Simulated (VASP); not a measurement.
# CuW18Se36 (a cell with a defect) in VASP: single point with PBE

Aim: the single point of CuW18Se36 (a cell with a defect) with PBE.

Everything below comes from runs of VASP 6.6.1. Logs are shortened: lines on timing, memory, paths and dates and some standing lists are left out, and cuts for length are marked.

### 1 The cell of the first run

The cell holds a defect, 55 atoms: a = 9.750 Å, b = 9.750 Å, c = 12.826 Å, α = 90.00°, β = 90.00°, γ = 120.00°.

### 2 Single point, PBE

INCAR

```
ALGO = Normal ; EDIFF = 1E-6
ENCUT = 520 ; GGA = PE
GGA_COMPAT = F ; ISIF = 2
ISMEAR = 0 ; LASPH = T
LCHARG = F ; LREAL = Auto
LWAVE = F ; NBANDS = 272
NELECT = 480.0 ; NELM = 120
PREC = Accurate ; SIGMA = 0.01
```

KPOINTS

```
Automatic mesh
0
Gamma
  1 1 1
  0.25 0.25 0.25
```

POSCAR

```
CuW18Se36
1.0
    9.7497821400      0.0000000800      0.0000000000
   -4.8748911500      8.4435589800      0.0000000000
    0.0000000000      0.0000000000     12.8261208300
W Se Cu
18 36 1
Direct
    0.2222222200      0.1111111100      0.7500000000
    0.1111111100      0.2222222200      0.2500000000
    0.2222222200      0.4444444400      0.7500000000
    0.1111111100      0.5555555600      0.2500000000
    0.2222222200      0.7777777800      0.7500000000
    0.1111111100      0.8888888900      0.2500000000
    0.5555555600      0.1111111100      0.7500000000
    0.4444444400      0.2222222200      0.2500000000
    0.5555555600      0.4444444400      0.7500000000
    0.4444444400      0.5555555600      0.2500000000
    0.5555555600      0.7777777800      0.7500000000
    0.4444444400      0.8888888900      0.2500000000
    0.8888888900      0.1111111100      0.7500000000
    0.7777777800      0.2222222200      0.2500000000
    0.8888888900      0.4444444400      0.7500000000
    0.7777777800      0.5555555600      0.2500000000
    0.8888888900      0.7777777800      0.7500000000
    0.7777777800      0.8888888900      0.2500000000
    0.1111111100      0.2222222200      0.8799483400
    0.2222222200      0.1111111100      0.3799483400
    0.1111111100      0.2222222200      0.6200516600
    0.2222222200      0.1111111100      0.1200516600
    0.1111111100      0.5555555600      0.8799483400
    0.2222222200      0.4444444400      0.3799483400
    0.1111111100      0.5555555600      0.6200516600
    0.2222222200      0.4444444400      0.1200516600
    0.1111111100      0.8888888900      0.8799483400
    0.2222222200      0.7777777800      0.3799483400
    0.1111111100      0.8888888900      0.6200516600
    0.2222222200      0.7777777800      0.1200516600
    0.4444444400      0.2222222200      0.8799483400
    0.5555555600      0.1111111100      0.3799483400
    0.4444444400      0.2222222200      0.6200516600
    0.5555555600      0.1111111100      0.1200516600
    0.4444444400      0.5555555600      0.8799483400
    0.5555555600      0.4444444400      0.3799483400
    0.4444444400      0.5555555600      0.6200516600
    0.5555555600      0.4444444400      0.1200516600
    0.4444444400      0.8888888900      0.8799483400
    0.5555555600      0.7777777800      0.3799483400
    0.4444444400      0.8888888900      0.6200516600
    0.5555555600      0.7777777800      0.1200516600
    0.7777777800      0.2222222200      0.8799483400
    0.8888888900      0.1111111100      0.3799483400
    0.7777777800      0.2222222200      0.6200516600
    0.8888888900      0.1111111100      0.1200516600
    0.7777777800      0.5555555600      0.8799483400
    0.8888888900      0.4444444400      0.3799483400
    0.7777777800      0.5555555600      0.6200516600
    0.8888888900      0.4444444400      0.1200516600
    0.7777777800      0.8888888900      0.8799483400
    0.8888888900      0.7777777800      0.3799483400
    0.7777777800      0.8888888900      0.6200516600
    0.8888888900      0.7777777800      0.1200516600
    0.6666670000      0.6666670000      0.0000000000
```

Potentials or basis: VASP PAW PBE potentials, release 64 (W_sv, Se, Cu).

Run with:

```
> cat potpaw_PBE.64/W_sv/POTCAR potpaw_PBE.64/Se/POTCAR potpaw_PBE.64/Cu/POTCAR > POTCAR
> mpirun -np 1 vasp_std > vasp.out
```

OUTCAR:

```text
EDIFF = 1E-6
   ENCUT = 520
   GGA = PE
   ISIF = 2
   ISMEAR = 0
   LASPH = T
   LREAL = Auto
   NELECT = 480.0
   NELM = 120
   PREC = Accurate

 ion  position               nearest neighbor table
   1  0.222  0.111  0.750-  31 2.51  33 2.51  27 2.51  29 2.51  19 2.51  21 2.51  17 3.25  13 3.25
                             3 3.25   5 3.25   9 3.25   7 3.25
   2  0.111  0.222  0.250-  44 2.51  46 2.51  24 2.51  26 2.51  20 2.51  22 2.51  18 3.25   8 3.25
                            14 3.25   6 3.25  10 3.25   4 3.25
   3  0.222  0.444  0.750-  35 2.51  37 2.51  19 2.51  21 2.51  23 2.51  25 2.51  13 3.25  15 3.25
                             1 3.25  11 3.25   9 3.25   5 3.25
   4  0.111  0.556  0.250-  48 2.51  50 2.51  28 2.51  30 2.51  24 2.51  26 2.51  12 3.25  10 3.25
                            16 3.25   6 3.25  14 3.25   2 3.25
   5  0.222  0.778  0.750-  39 2.51  41 2.51  23 2.51  25 2.51  27 2.51  29 2.51  17 3.25   1 3.25
                            15 3.25   7 3.25  11 3.25   3 3.25
   6  0.111  0.889  0.250-  52 2.51  54 2.51  20 2.51  22 2.51  28 2.51  30 2.51   8 3.25  16 3.25
                            12 3.25  18 3.25   4 3.25   2 3.25
   7  0.556  0.111  0.750-  43 2.51  45 2.51  39 2.51  41 2.51  31 2.51  33 2.51  15 3.25  13 3.25
                             9 3.25  11 3.25   5 3.25   1 3.25
   8  0.444  0.222  0.250-  20 2.51  22 2.51  36 2.51  38 2.51  32 2.51  34 2.51   6 3.25   2 3.25
                            12 3.25  16 3.25  14 3.25  10 3.25
   9  0.556  0.444  0.750-  47 2.51  49 2.51  31 2.51  33 2.51  35 2.51  37 2.51  15 3.25   7 3.25
[... 40 lines left out ...]
  40  0.556  0.778  0.380-  18 2.51  10 2.51  12 2.51
  41  0.444  0.889  0.620-   5 2.51   7 2.51  11 2.51
  42  0.556  0.778  0.120-  55 2.43  18 2.51  10 2.51  12 2.51
  43  0.778  0.222  0.880-   7 2.51  15 2.51  13 2.51
  44  0.889  0.111  0.380-   2 2.51  18 2.51  14 2.51
  45  0.778  0.222  0.620-   7 2.51  15 2.51  13 2.51
  46  0.889  0.111  0.120-   2 2.51  18 2.51  14 2.51
  47  0.778  0.556  0.880-  55 2.43   9 2.51  17 2.51  15 2.51
  48  0.889  0.444  0.380-   4 2.51  14 2.51  16 2.51
  49  0.778  0.556  0.620-   9 2.51  17 2.51  15 2.51
  50  0.889  0.444  0.120-   4 2.51  14 2.51  16 2.51
  51  0.778  0.889  0.880-  55 2.43  11 2.51  13 2.51  17 2.51
  52  0.889  0.778  0.380-   6 2.51  16 2.51  18 2.51
  53  0.778  0.889  0.620-  11 2.51  13 2.51  17 2.51
  54  0.889  0.778  0.120-  55 2.43   6 2.51  16 2.51  18 2.51
  55  0.667  0.667  0.000-  54 2.43  51 2.43  42 2.43  47 2.43  35 2.43  38 2.43

  LATTYP: Found a hexagonal cell.
 ALAT       =     9.7497821400
 C/A-ratio  =     1.3155289673

  Lattice vectors:

 A1 = (   9.7497821400,   0.0000000800,   0.0000000000)
 A2 = (  -4.8748911500,   8.4435589800,   0.0000000000)
 A3 = (   0.0000000000,   0.0000000000,  12.8261208300)

Analysis of symmetry for initial positions (statically):
=====================================================================
 Subroutine PRICEL returns:
 Original cell was already a primitive cell.

 Routine SETGRP: Setting up the symmetry group for a
 hexagonal supercell.

 Subroutine GETGRP returns: Found 12 space group operations
 (whereof  2 operations were pure point group operations)
 out of a pool of 24 trial point group operations.

The static configuration has the point symmetry C_2 .
 The point group associated with its full space group is D_3d.

Analysis of symmetry for dynamics (positions and initial velocities):
=====================================================================
 Subroutine PRICEL returns:
 Original cell was already a primitive cell.

 Routine SETGRP: Setting up the symmetry group for a
 hexagonal supercell.

 Subroutine GETGRP returns: Found 12 space group operations
 (whereof  2 operations were pure point group operations)
 out of a pool of 24 trial point group operations.

The dynamic configuration has the point symmetry C_2 .
 The point group associated with its full space group is D_3d.

 Subroutine INISYM returns: Found 12 space group operations
 (whereof  2 operations are pure point group operations),
 and found     1 'primitive' translations

----------------------------------------------------------------------------------------

                                     Primitive cell

  volume of cell :    1055.8830

  direct lattice vectors                    reciprocal lattice vectors
     9.749782140  0.000000080  0.000000000     0.102566394  0.059216736  0.000000000
[... 125 lines left out ...]
Automatic generation of k-mesh.
 Grid dimensions read from file:
 generate k-points for:    1    1    1

 Generating k-lattice:

  Cartesian coordinates                     Fractional coordinates (reciprocal lattice)
     0.102566394  0.059216736  0.000000000     1.000000000  0.000000000  0.000000000
    -0.000000001  0.118433471  0.000000000     0.000000000  1.000000000  0.000000000
     0.000000000  0.000000000  0.077965896     0.000000000  0.000000000  1.000000000

  Length of vectors
     0.118433471  0.118433471  0.077965896

  Shift w.r.t. Gamma in fractional coordinates (k-lattice)
     0.250000000  0.250000000  0.250000000

 Subroutine IBZKPT returns following result:
 ===========================================

 Found      1 irreducible k-points:

 Following reciprocal coordinates:
            Coordinates               Weight
  0.250000  0.250000  0.250000     12.000000
   k-points           NKPTS =      1   k-points in BZ     NKDIM =      1   number of bands    NBANDS=    272
   number of dos      NEDOS =    301   number of ions     NIONS =     55
   total plane-waves  NPLWV = 614400
   dimension x,y,z NGX =    80 NGY =   80 NGZ =   96
   dimension x,y,z NGXF=   160 NGYF=  160 NGZF=  192
   ions per type =              18  36   1
   NGX,Y,Z   is equivalent  to a cutoff of  13.64, 13.64, 12.44 a.u.
   NGXF,Y,Z  is equivalent  to a cutoff of  27.28, 27.28, 24.89 a.u.
 SYSTEM =  unknown system
   PREC   = accura    normal or accurate (medium, high low for compatibility)
   ISTART =      0    job   : 0-new  1-cont  2-samecut
   ICHARG =      2    charge: 1-file 2-atom 10-const
   ISPIN  =      1    spin polarized calculation?
   LNONCOLLINEAR =      F non collinear calculations
   LSORBIT =      F    spin-orbit coupling
   LASPH  =      T    aspherical Exc in radial PAW
   ENCUT  =  520.0 eV  38.22 Ry    6.18 a.u.  18.13 18.13 23.85*2*pi/ulx,y,z
   NELM   =    120;   NELMIN=  2; NELMDL= -5     # of ELM steps
   EDIFF  = 0.1E-05   stopping-criterion for ELM
   LREAL  =      T    real-space projection
   EDIFFG = 0.1E-04   stopping-criterion for IOM
   NSW    =      0    number of steps for IOM
   IBRION =     -1    ionic relax: 0-MD 1-quasi-New 2-CG
   NFREE  =      0    steps in history (QN), initial steepest desc. (CG)
   ISIF   =      2    stress and relaxation
   ISYM   =      2    0-nonsym 1-usesym 2-fastsym
   POTIM  = 0.5000    time-step for ionic-motion
   TEBEG  =    0.0;   TEEND  =   0.0 temperature during run
   PSTRESS=    0.0 pullay stress
   NELECT =     480.0000    total number of electrons
   NUPDOWN=      -1.0000    fix difference up-down
   EMIN   =  10.00;   EMAX   =-10.00  energy-range for DOS
   EFERMI =   0.00;   METHOD = LEGACY
   ISMEAR =     0;   SIGMA  =   0.01  broadening in eV -4-tet -1-fermi 0-gaus
   EFERMI_NEDOS =   21; number of points for ismear=-14 and -15
   IALGO  =     38    algorithm
   IMIX   =      4    mixing-type and parameters
     AMIX     =   0.40;   BMIX     =  1.00
     AMIX_MAG =   1.60;   BMIX_MAG =  1.00
  volume/ion in A,a.u.               =      19.20       129.55
  Fermi-wavevector in a.u.,A,eV,Ry     =   1.258780  2.378750 21.558815  1.584528
  Thomas-Fermi vector in A             =   2.392373
   LORBIT       =      0    0 simple, 1 ext, 2 COOP (PROOUT), +10 PAW based schemes
   GGA     = PE    functional components
   LHFCALC =     F    Hartree Fock is set to
   AEXX    =    0.0000 exact exchange contribution
   IVDW    =     0    specifies the selected vdW correction
   LEPSILON=     F    determine dielectric tensor
   LRPA    =     F    only Hartree local field effects (RPA)
 non-spin polarized calculation
 Gauss-broadening in eV      SIGMA  =   0.01
  energy-cutoff  :      520.00
  volume of cell :     1055.88
 maximum number of plane-waves:     28445
 NGX is ok and might be reduce to    72
   NGX = 37   NGY = 37   NGZ = 47

 number of electron     479.9999949 magnetization

 Free energy of the ion-electron system (eV)
  ---------------------------------------------------
  ext. energy  EPLUGINS =         0.00000000
  ---------------------------------------------------
  free energy    TOTEN  =      -380.41004233 eV

  energy without entropy =     -380.41004233  energy(sigma->0) =     -380.41004233

 E-fermi :   7.8497     XC(G=0): -11.0413

 val. band max:        7.7552016604   @ k =   0.2500   0.2500   0.2500
 cond. band min:       7.9728236266   @ k =   0.2500   0.2500   0.2500
 fundamental gap:      0.2176219662
 Fermi energy:         7.8496907890

 k-point     1 :       0.2500    0.2500    0.2500
  band No.  band energies     occupation
      1     -67.4644      2.00000
      2     -67.4644      2.00000
      3     -67.4620      2.00000
      4     -67.4620      2.00000
      5     -67.4593      2.00000
      6     -67.4593      2.00000
[... 244 lines left out ...]
    251       8.7805      0.00000
    252       8.8260      0.00000
 [bands above 252 left out]

------------------------ aborting loop because EDIFF is reached ----------------------------------------

  FORCE on cell =-STRESS in cart. coord.  units (eV):
  Direction    XX          YY          ZZ          XY          YZ          ZX
  --------------------------------------------------------------------------------------
  -------------------------------------------------------------------------------------
  Total       68.2955751     68.2955752     89.9403457     -0.0000001      0.0000000     -0.0000000
  in kB      103.6304459    103.6304460    136.4738216     -0.0000001      0.0000000     -0.0000000
  external PRESSURE =     114.5782378 kB  Pullay stress =       0.0000000 kB

 VOLUME and BASIS-vectors are now :
 -----------------------------------------------------------------------------
  energy-cutoff  :      520.00
  volume of cell :     1055.88
      direct lattice vectors                 reciprocal lattice vectors
     9.749782140  0.000000080  0.000000000     0.102566394  0.059216736  0.000000000
    -4.874891150  8.443558980  0.000000000    -0.000000001  0.118433471  0.000000000
     0.000000000  0.000000000 12.826120830     0.000000000  0.000000000  0.077965896

 POSITION                                       TOTAL-FORCE (eV/Angst)
 -----------------------------------------------------------------------------------
      1.62496      0.93817      9.61959        -0.178913      0.103295     -0.018838
     -0.00000      1.87635      3.20653         0.178913     -0.103295      0.018838
     -0.00000      3.75269      9.61959        -0.165974     -0.095825     -0.441593
     -1.62496      4.69087      3.20653        -0.000000      0.206591      0.018838
     -1.62496      6.56721      9.61959         0.000000     -0.206591     -0.018838
     -3.24993      7.50539      3.20653         0.165974      0.095825      0.441593
[... 47 lines left out ...]
      4.87489      6.56721      1.53980         0.212190      0.122508     -0.617284
      3.24993      5.62904      0.00000        -0.000000     -0.000000      0.000000
 -----------------------------------------------------------------------------------
    total drift:                                0.051201      0.088682      0.000000

  FREE ENERGIE OF THE ION-ELECTRON SYSTEM (eV)
  ---------------------------------------------------
  free  energy   TOTEN  =      -380.4100423342 eV

  energy  without entropy=     -380.4100423342  energy(sigma->0) =     -380.41004233
```

Wall time 34 min (1 thread of AMD EPYC, shared host); peak memory 1.2 GiB.

What came out:

| Quantity | Value |
| --- | --- |
| Free energy | -380.4100 eV |
| Largest force | 0.853 eV/Å |

Forces on the atoms (eV/Å):
```
W   -0.179  0.103 -0.019
W    0.179 -0.103  0.019
W   -0.166 -0.096 -0.442
W    0.000  0.207  0.019
W    0.000 -0.207 -0.019
W    0.166  0.096  0.442
W    0.179  0.103 -0.019
W    0.000 -0.192  0.442
W    0.000 -0.001 -0.150
W   -0.001 -0.001  0.150
W   -0.001  0.001 -0.150
W   -0.166  0.096  0.442
W    0.000  0.192 -0.442
W   -0.179 -0.103  0.019
W    0.166 -0.096 -0.442
W    0.001 -0.001  0.150
W    0.001  0.001 -0.150
W    0.000  0.001  0.150
Se   0.020 -0.012  0.852
Se   0.042 -0.024  0.716
Se  -0.042  0.024 -0.716
Se  -0.020  0.012 -0.852
Se   0.000  0.023  0.852
Se  -0.039 -0.023  0.766
Se   0.000 -0.049 -0.716
Se  -0.039 -0.023 -0.792
Se   0.039  0.023  0.792
Se   0.000  0.049  0.716
Se   0.039  0.023 -0.766
Se   0.000 -0.023 -0.852
Se   0.000 -0.045  0.792
Se  -0.042 -0.024  0.716
Se   0.000 -0.045 -0.766
Se   0.020  0.012 -0.852
Se  -0.212 -0.123  0.617
Se   0.000  0.034  0.810
Se   0.030  0.017 -0.810
Se   0.000 -0.245 -0.617
Se  -0.039  0.023  0.792
Se   0.030 -0.017  0.810
Se  -0.039  0.023 -0.766
Se  -0.212  0.123 -0.617
Se  -0.020 -0.012  0.852
Se   0.000  0.045  0.766
Se   0.042  0.024 -0.716
Se   0.000  0.045 -0.792
Se   0.212 -0.123  0.617
Se   0.039 -0.023  0.766
Se  -0.030  0.017 -0.810
Se   0.039 -0.023 -0.792
Se   0.000  0.245  0.617
Se  -0.030 -0.017  0.810
Se   0.000 -0.034 -0.810
Se   0.212  0.123 -0.617
Cu   0.000  0.000  0.000
```

Levels at points of the mesh, in eV from the Fermi level:
| k point | band 236 | band 237 | band 238 | band 239 | band 240 | band 241 | band 242 | band 243 | band 244 | band 245 |
| --- | --- | --- | --- | --- | --- | --- | --- | --- | --- | --- |
| (0.25, 0.25, 0.25) | -1.75 | -1.68 | -1.66 | -1.51 | -0.09 | 0.12 | 0.27 | 0.36 | 0.42 | 0.65 |

Caveat: the k points lie up to 0.74 Å⁻¹ apart; the cell carries a net charge on a neutralising background, which shifts energy and pressure; the cell is charged against a uniform background, so pressure and absolute levels hang on convention; spin-orbit coupling is left out, which moves the levels of the heavy elements.
